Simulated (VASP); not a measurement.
# SbPd (P6_3/mmc) in VASP: single point with PBEsol

Aim: the single point of SbPd with PBEsol.

All numbers are computed with VASP 6.6.1; they aren't measurements. Logs are shortened: lines on timing, memory, paths and dates and some standing lists are left out, and cuts for length are marked.

### 1 The cell of the first run

It takes space group P6_3/mmc (No. 194, hexagonal). Conventional cell: a = 4.075 Å, b = 4.075 Å, c = 5.591 Å, α = 90.00°, β = 90.00°, γ = 120.00°. Sb (site symmetry -6m2) has 6 Pd at 2.74 Å and 6 Sb at 3.65 Å within 3.7 Å. Pd (site symmetry -3m) has 6 Sb at 2.74 Å and 2 Pd at 2.80 Å within 3.6 Å.

### 2 Single point, PBEsol

INCAR reads:

```
PREC = Accurate ; ENCUT = 500
EDIFF = 1E-6 ; ISMEAR = 0
SIGMA = 0.1 ; LREAL = F
LASPH = T ; NELM = 120
ALGO = Normal ; ISIF = 2
LWAVE = F ; LCHARG = F
GGA = PS ; NBANDS = 23
GGA_COMPAT = F
```

KPOINTS reads:

```
regular mesh
0
Gamma
  6 6 4
```

POSCAR reads:

```
SbPd
1.0
    4.0753000000      0.0000000000      0.0000000000
   -2.0376500000      3.5293133280      0.0000000000
    0.0000000000      0.0000000000      5.5910000000
Sb Pd
2 2
Direct
    0.3333333333      0.6666666667      0.2500000000
    0.6666666667      0.3333333333      0.7500000000
    0.0000000000      0.0000000000      0.0000000000
    0.0000000000      0.0000000000      0.5000000000
```

Potentials or basis: VASP PAW PBE potentials, release 64 (Sb, Pd).

On the command line:

```
> cat potpaw_PBE.64/Sb/POTCAR potpaw_PBE.64/Pd/POTCAR > POTCAR
> mpirun -np 1 vasp_std > vasp.out
```

OUTCAR:

```text
PREC = Accurate
   ENCUT = 500
   EDIFF = 1E-6
   ISMEAR = 0
   LREAL = F
   LASPH = T
   NELM = 120
   ISIF = 2
   GGA = PS

 ion  position               nearest neighbor table
   1  0.333  0.667  0.250-   3 2.74   4 2.74   3 2.74   4 2.74   3 2.74   4 2.74   2 3.65   2 3.65
                             2 3.65   2 3.65   2 3.65   2 3.65
   2  0.667  0.333  0.750-   3 2.74   4 2.74   3 2.74   4 2.74   3 2.74   4 2.74   1 3.65   1 3.65
                             1 3.65   1 3.65   1 3.65   1 3.65
   3  0.000  0.000  0.000-   1 2.74   2 2.74   1 2.74   2 2.74   2 2.74   1 2.74   4 2.80   4 2.80

   4  0.000  0.000  0.500-   1 2.74   2 2.74   1 2.74   2 2.74   2 2.74   1 2.74   3 2.80   3 2.80

  LATTYP: Found a hexagonal cell.
 ALAT       =     4.0753000000
 C/A-ratio  =     1.3719235394

  Lattice vectors:

 A1 = (   4.0753000000,   0.0000000000,   0.0000000000)
 A2 = (  -2.0376500000,   3.5293133280,   0.0000000000)
 A3 = (   0.0000000000,   0.0000000000,   5.5910000000)

Analysis of symmetry for initial positions (statically):
=====================================================================
 Subroutine PRICEL returns:
 Original cell was already a primitive cell.

 Routine SETGRP: Setting up the symmetry group for a
 hexagonal supercell.

 Subroutine GETGRP returns: Found 24 space group operations
 (whereof 12 operations were pure point group operations)
 out of a pool of 24 trial point group operations.

The static configuration has the point symmetry D_3d.
 The point group associated with its full space group is D_6h.

Analysis of symmetry for dynamics (positions and initial velocities):
=====================================================================
 Subroutine PRICEL returns:
 Original cell was already a primitive cell.

 Routine SETGRP: Setting up the symmetry group for a
 hexagonal supercell.

 Subroutine GETGRP returns: Found 24 space group operations
 (whereof 12 operations were pure point group operations)
 out of a pool of 24 trial point group operations.

The dynamic configuration has the point symmetry D_3d.
 The point group associated with its full space group is D_6h.

 Subroutine INISYM returns: Found 24 space group operations
 (whereof 12 operations are pure point group operations),
 and found     1 'primitive' translations

----------------------------------------------------------------------------------------

                                     Primitive cell
[... 90 lines left out ...]
   NELM   =    120;   NELMIN=  2; NELMDL= -5     # of ELM steps
   EDIFF  = 0.1E-05   stopping-criterion for ELM
   LREAL  =      F    real-space projection
   EDIFFG = 0.1E-04   stopping-criterion for IOM
   NSW    =      0    number of steps for IOM
   IBRION =     -1    ionic relax: 0-MD 1-quasi-New 2-CG
   NFREE  =      0    steps in history (QN), initial steepest desc. (CG)
   ISIF   =      2    stress and relaxation
   ISYM   =      2    0-nonsym 1-usesym 2-fastsym
   POTIM  = 0.5000    time-step for ionic-motion
   TEBEG  =    0.0;   TEEND  =   0.0 temperature during run
   PSTRESS=    0.0 pullay stress
   NELECT =      30.0000    total number of electrons
   NUPDOWN=      -1.0000    fix difference up-down
   EMIN   =  10.00;   EMAX   =-10.00  energy-range for DOS
   EFERMI =   0.00;   METHOD = LEGACY
   ISMEAR =     0;   SIGMA  =   0.10  broadening in eV -4-tet -1-fermi 0-gaus
   EFERMI_NEDOS =   21; number of points for ismear=-14 and -15
   IALGO  =     38    algorithm
   IMIX   =      4    mixing-type and parameters
     AMIX     =   0.40;   BMIX     =  1.00
     AMIX_MAG =   1.60;   BMIX_MAG =  1.00
  volume/ion in A,a.u.               =      20.10       135.67
  Fermi-wavevector in a.u.,A,eV,Ry     =   1.178516  2.227072 18.897131  1.388900
  Thomas-Fermi vector in A             =   2.314844
   LORBIT       =      0    0 simple, 1 ext, 2 COOP (PROOUT), +10 PAW based schemes
   GGA     = PS    functional components
   LHFCALC =     F    Hartree Fock is set to
   AEXX    =    0.0000 exact exchange contribution
   IVDW    =     0    specifies the selected vdW correction
   LEPSILON=     F    determine dielectric tensor
   LRPA    =     F    only Hartree local field effects (RPA)
 non-spin polarized calculation
 Gauss-broadening in eV      SIGMA  =   0.10
  energy-cutoff  :      500.00
  volume of cell :       80.42
 maximum number of plane-waves:      2079
 NGX is ok and might be reduce to    30
   NGX = 15   NGY = 15   NGZ = 21

 number of electron      30.0000001 magnetization

 Free energy of the ion-electron system (eV)
  ---------------------------------------------------
  ext. energy  EPLUGINS =         0.00000000
  ---------------------------------------------------
  free energy    TOTEN  =       -22.91398691 eV

  energy without entropy =      -22.90743874  energy(sigma->0) =      -22.91071282

 E-fermi :   9.4593     XC(G=0): -11.4879

 val. band max:        9.3775021072   @ k =   0.1667   0.0000   0.0000
 cond. band min:       9.4624710751   @ k =   0.3333  -0.0000   0.2500
 fundamental gap:      0.0849689679
 Fermi energy:         9.4593387257

 k-point     1 :       0.0000    0.0000    0.0000
  band No.  band energies     occupation
      1      -2.6864      2.00000
      2       0.6965      2.00000
      3       3.2800      2.00000
      4       4.1966      2.00000
      5       4.1966      2.00000
      6       4.6681      2.00000
[... 535 lines left out ...]
     22      16.5727      0.00000
     23      18.2170      0.00000

------------------------ aborting loop because EDIFF is reached ----------------------------------------

  FORCE on cell =-STRESS in cart. coord.  units (eV):
  Direction    XX          YY          ZZ          XY          YZ          ZX
  --------------------------------------------------------------------------------------
  -------------------------------------------------------------------------------------
  Total        0.0171187      0.0171187      0.0975940      0.0000000      0.0000000      0.0000000
  in kB        0.3410684      0.3410684      1.9444394      0.0000000      0.0000000      0.0000000
  external PRESSURE =       0.8755254 kB  Pullay stress =       0.0000000 kB

 VOLUME and BASIS-vectors are now :
 -----------------------------------------------------------------------------
  energy-cutoff  :      500.00
  volume of cell :       80.42
      direct lattice vectors                 reciprocal lattice vectors
     4.075300000  0.000000000  0.000000000     0.245380708  0.141670618  0.000000000
    -2.037650000  3.529313328  0.000000000     0.000000000  0.283341236  0.000000000
     0.000000000  0.000000000  5.591000000     0.000000000  0.000000000  0.178858880

 POSITION                                       TOTAL-FORCE (eV/Angst)
 -----------------------------------------------------------------------------------
     -0.00000      2.35288      1.39775         0.000000     -0.000000      0.000000
      2.03765      1.17644      4.19325        -0.000000      0.000000      0.000000
      0.00000      0.00000      0.00000         0.000000      0.000000      0.000000
      0.00000      0.00000      2.79550        -0.000000      0.000000      0.000000
 -----------------------------------------------------------------------------------
    total drift:                               -0.000000      0.000000     -0.000000

  FREE ENERGIE OF THE ION-ELECTRON SYSTEM (eV)
  ---------------------------------------------------
  free  energy   TOTEN  =       -22.9139869103 eV

  energy  without entropy=      -22.9074387384  energy(sigma->0) =      -22.91071282
```

OSZICAR:

```text
N       E                     dE             d eps       ncg     rms          rms(c)
DAV:   1     0.162964802152E+03    0.16296E+03   -0.12115E+04   966   0.111E+03
DAV:   2    -0.172173966059E+02   -0.18018E+03   -0.16997E+03  1135   0.240E+02
DAV:   3    -0.233355900483E+02   -0.61182E+01   -0.60221E+01  1164   0.470E+01
DAV:   4    -0.234030218566E+02   -0.67432E-01   -0.67417E-01  1085   0.527E+00
DAV:   5    -0.234044630164E+02   -0.14412E-02   -0.14411E-02  1225   0.820E-01    0.104E+01
DAV:   6    -0.230482628464E+02    0.35620E+00   -0.15690E+00  1050   0.113E+01    0.494E+00
DAV:   7    -0.229499507149E+02    0.98312E-01   -0.28675E-01  1029   0.523E+00    0.314E+00
DAV:   8    -0.229145991000E+02    0.35352E-01   -0.10518E-01  1043   0.255E+00    0.285E-01
DAV:   9    -0.229142184402E+02    0.38066E-03   -0.22122E-03  1071   0.297E-01    0.212E-01
DAV:  10    -0.229139926220E+02    0.22582E-03   -0.89262E-04  1022   0.183E-01    0.278E-02
DAV:  11    -0.229139860946E+02    0.65274E-05   -0.43046E-05  1211   0.548E-02    0.130E-02
DAV:  12    -0.229139877430E+02   -0.16484E-05   -0.33177E-06  1028   0.111E-02    0.855E-03
DAV:  13    -0.229139869103E+02    0.83276E-06   -0.33453E-07   616   0.375E-03
   1 F= -.22913987E+02 E0= -.22910713E+02  d E =-.654817E-02
```

stdout:

```text
POSCAR found type information on POSCAR SbPd
 POSCAR found :  2 types and       4 ions
 scaLAPACK will be used
 -----------------------------------------------------------------------------
|                                                                             |
|                                                                             |
|     You enforced a specific xc type in the INCAR file but a different       |
|     I HOPE YOU KNOW WHAT YOU ARE DOING!                                     |
|                                                                             |
 -----------------------------------------------------------------------------

 LDA part: xc-table for (Slater+PW92), standard interpolation
 POSCAR, INCAR and KPOINTS ok, starting setup
 FFT: planning ... GRIDC
 FFT: planning ... GRID_SOFT
 FFT: planning ... GRID
 WAVECAR not read
 entering main loop
```

Run time: 53 s. Hardware: 1 thread of Intel Xeon 8259CL, shared host; peak memory 0.2 GiB.

What came out:

| Item | Value |
| --- | --- |
| Free energy | -22.9140 eV |
| Pressure | 0.1 GPa |
| Band gap on the k mesh | zero (bands 15 and 16 overlap by 4.10 eV) |

Stress tensor (GPa, compression positive):
```
0.03 0.00 0.00
0.00 0.03 0.00
0.00 0.00 0.19
```

Caveat: the PAW data sets were made with another functional, which shifts forces and pressure a little; spin-orbit coupling is left out, which moves the levels of the heavy elements.
